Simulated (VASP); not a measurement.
**BaO (rock salt): computed properties**

Calculation: r2SCAN meta-GGA, VASP's PBE PAW potentials (set 64) (plane waves; VASP).

```
Item                                                                                                                 Value
-----------------------------------------------  -------------------------------------------------------------------------
space group                                                                                                    Fm-3m (225)
cell                                             a = 5.583 Å, b = 5.583 Å, c = 5.583 Å, α = 90.00°, β = 90.00°, γ = 90.00°
volume per atom                                                                                             21.76 Å^3/atom
band gap (over mesh and band path)                                                                                 2.39 eV
smallest direct gap (over mesh and band path)                                                                      2.39 eV
band-edge character without spin-orbit coupling                                                             direct, X to X
band gap with spin-orbit coupling                                                                                  2.33 eV
density                                                                                                         5.85 g/cm³
```

```cif
data_BaO
_chemical_formula_sum 'Ba1 O1'
_space_group_name_H-M_alt 'P 1'
_space_group_IT_number 1
_cell_length_a 3.94797
_cell_length_b 3.94797
_cell_length_c 3.94797
_cell_angle_alpha 60.000
_cell_angle_beta 60.000
_cell_angle_gamma 60.000
loop_
_space_group_symop_operation_xyz
  'x, y, z'
loop_
_atom_site_label
_atom_site_type_symbol
_atom_site_fract_x
_atom_site_fract_y
_atom_site_fract_z
_atom_site_occupancy
Ba1 Ba 0.00000 0.00000 0.00000 1
O1 O 0.50000 0.50000 0.50000 1
```

Measured: gap 4.40 eV (computed value off by -2.01 eV), as given by Abedi et al., (2022), arXiv:2211.14644; a 5.540 Å at 300 K (computed value off by +0.8 %), as given by Juan A. Santana et al., The Journal of Chemical Physics (2016), arXiv:1608.06321. The calculation is for a static lattice, while the measured a holds thermal and zero-point effects, which are part of the difference.  Unless said otherwise, spin-orbit coupling is left out, though it shifts the bands of the heavy elements here.

The compound is BaO in the rock salt structure. It was relaxed first. Symmetry was kept, so distortions that lower it aren't found.
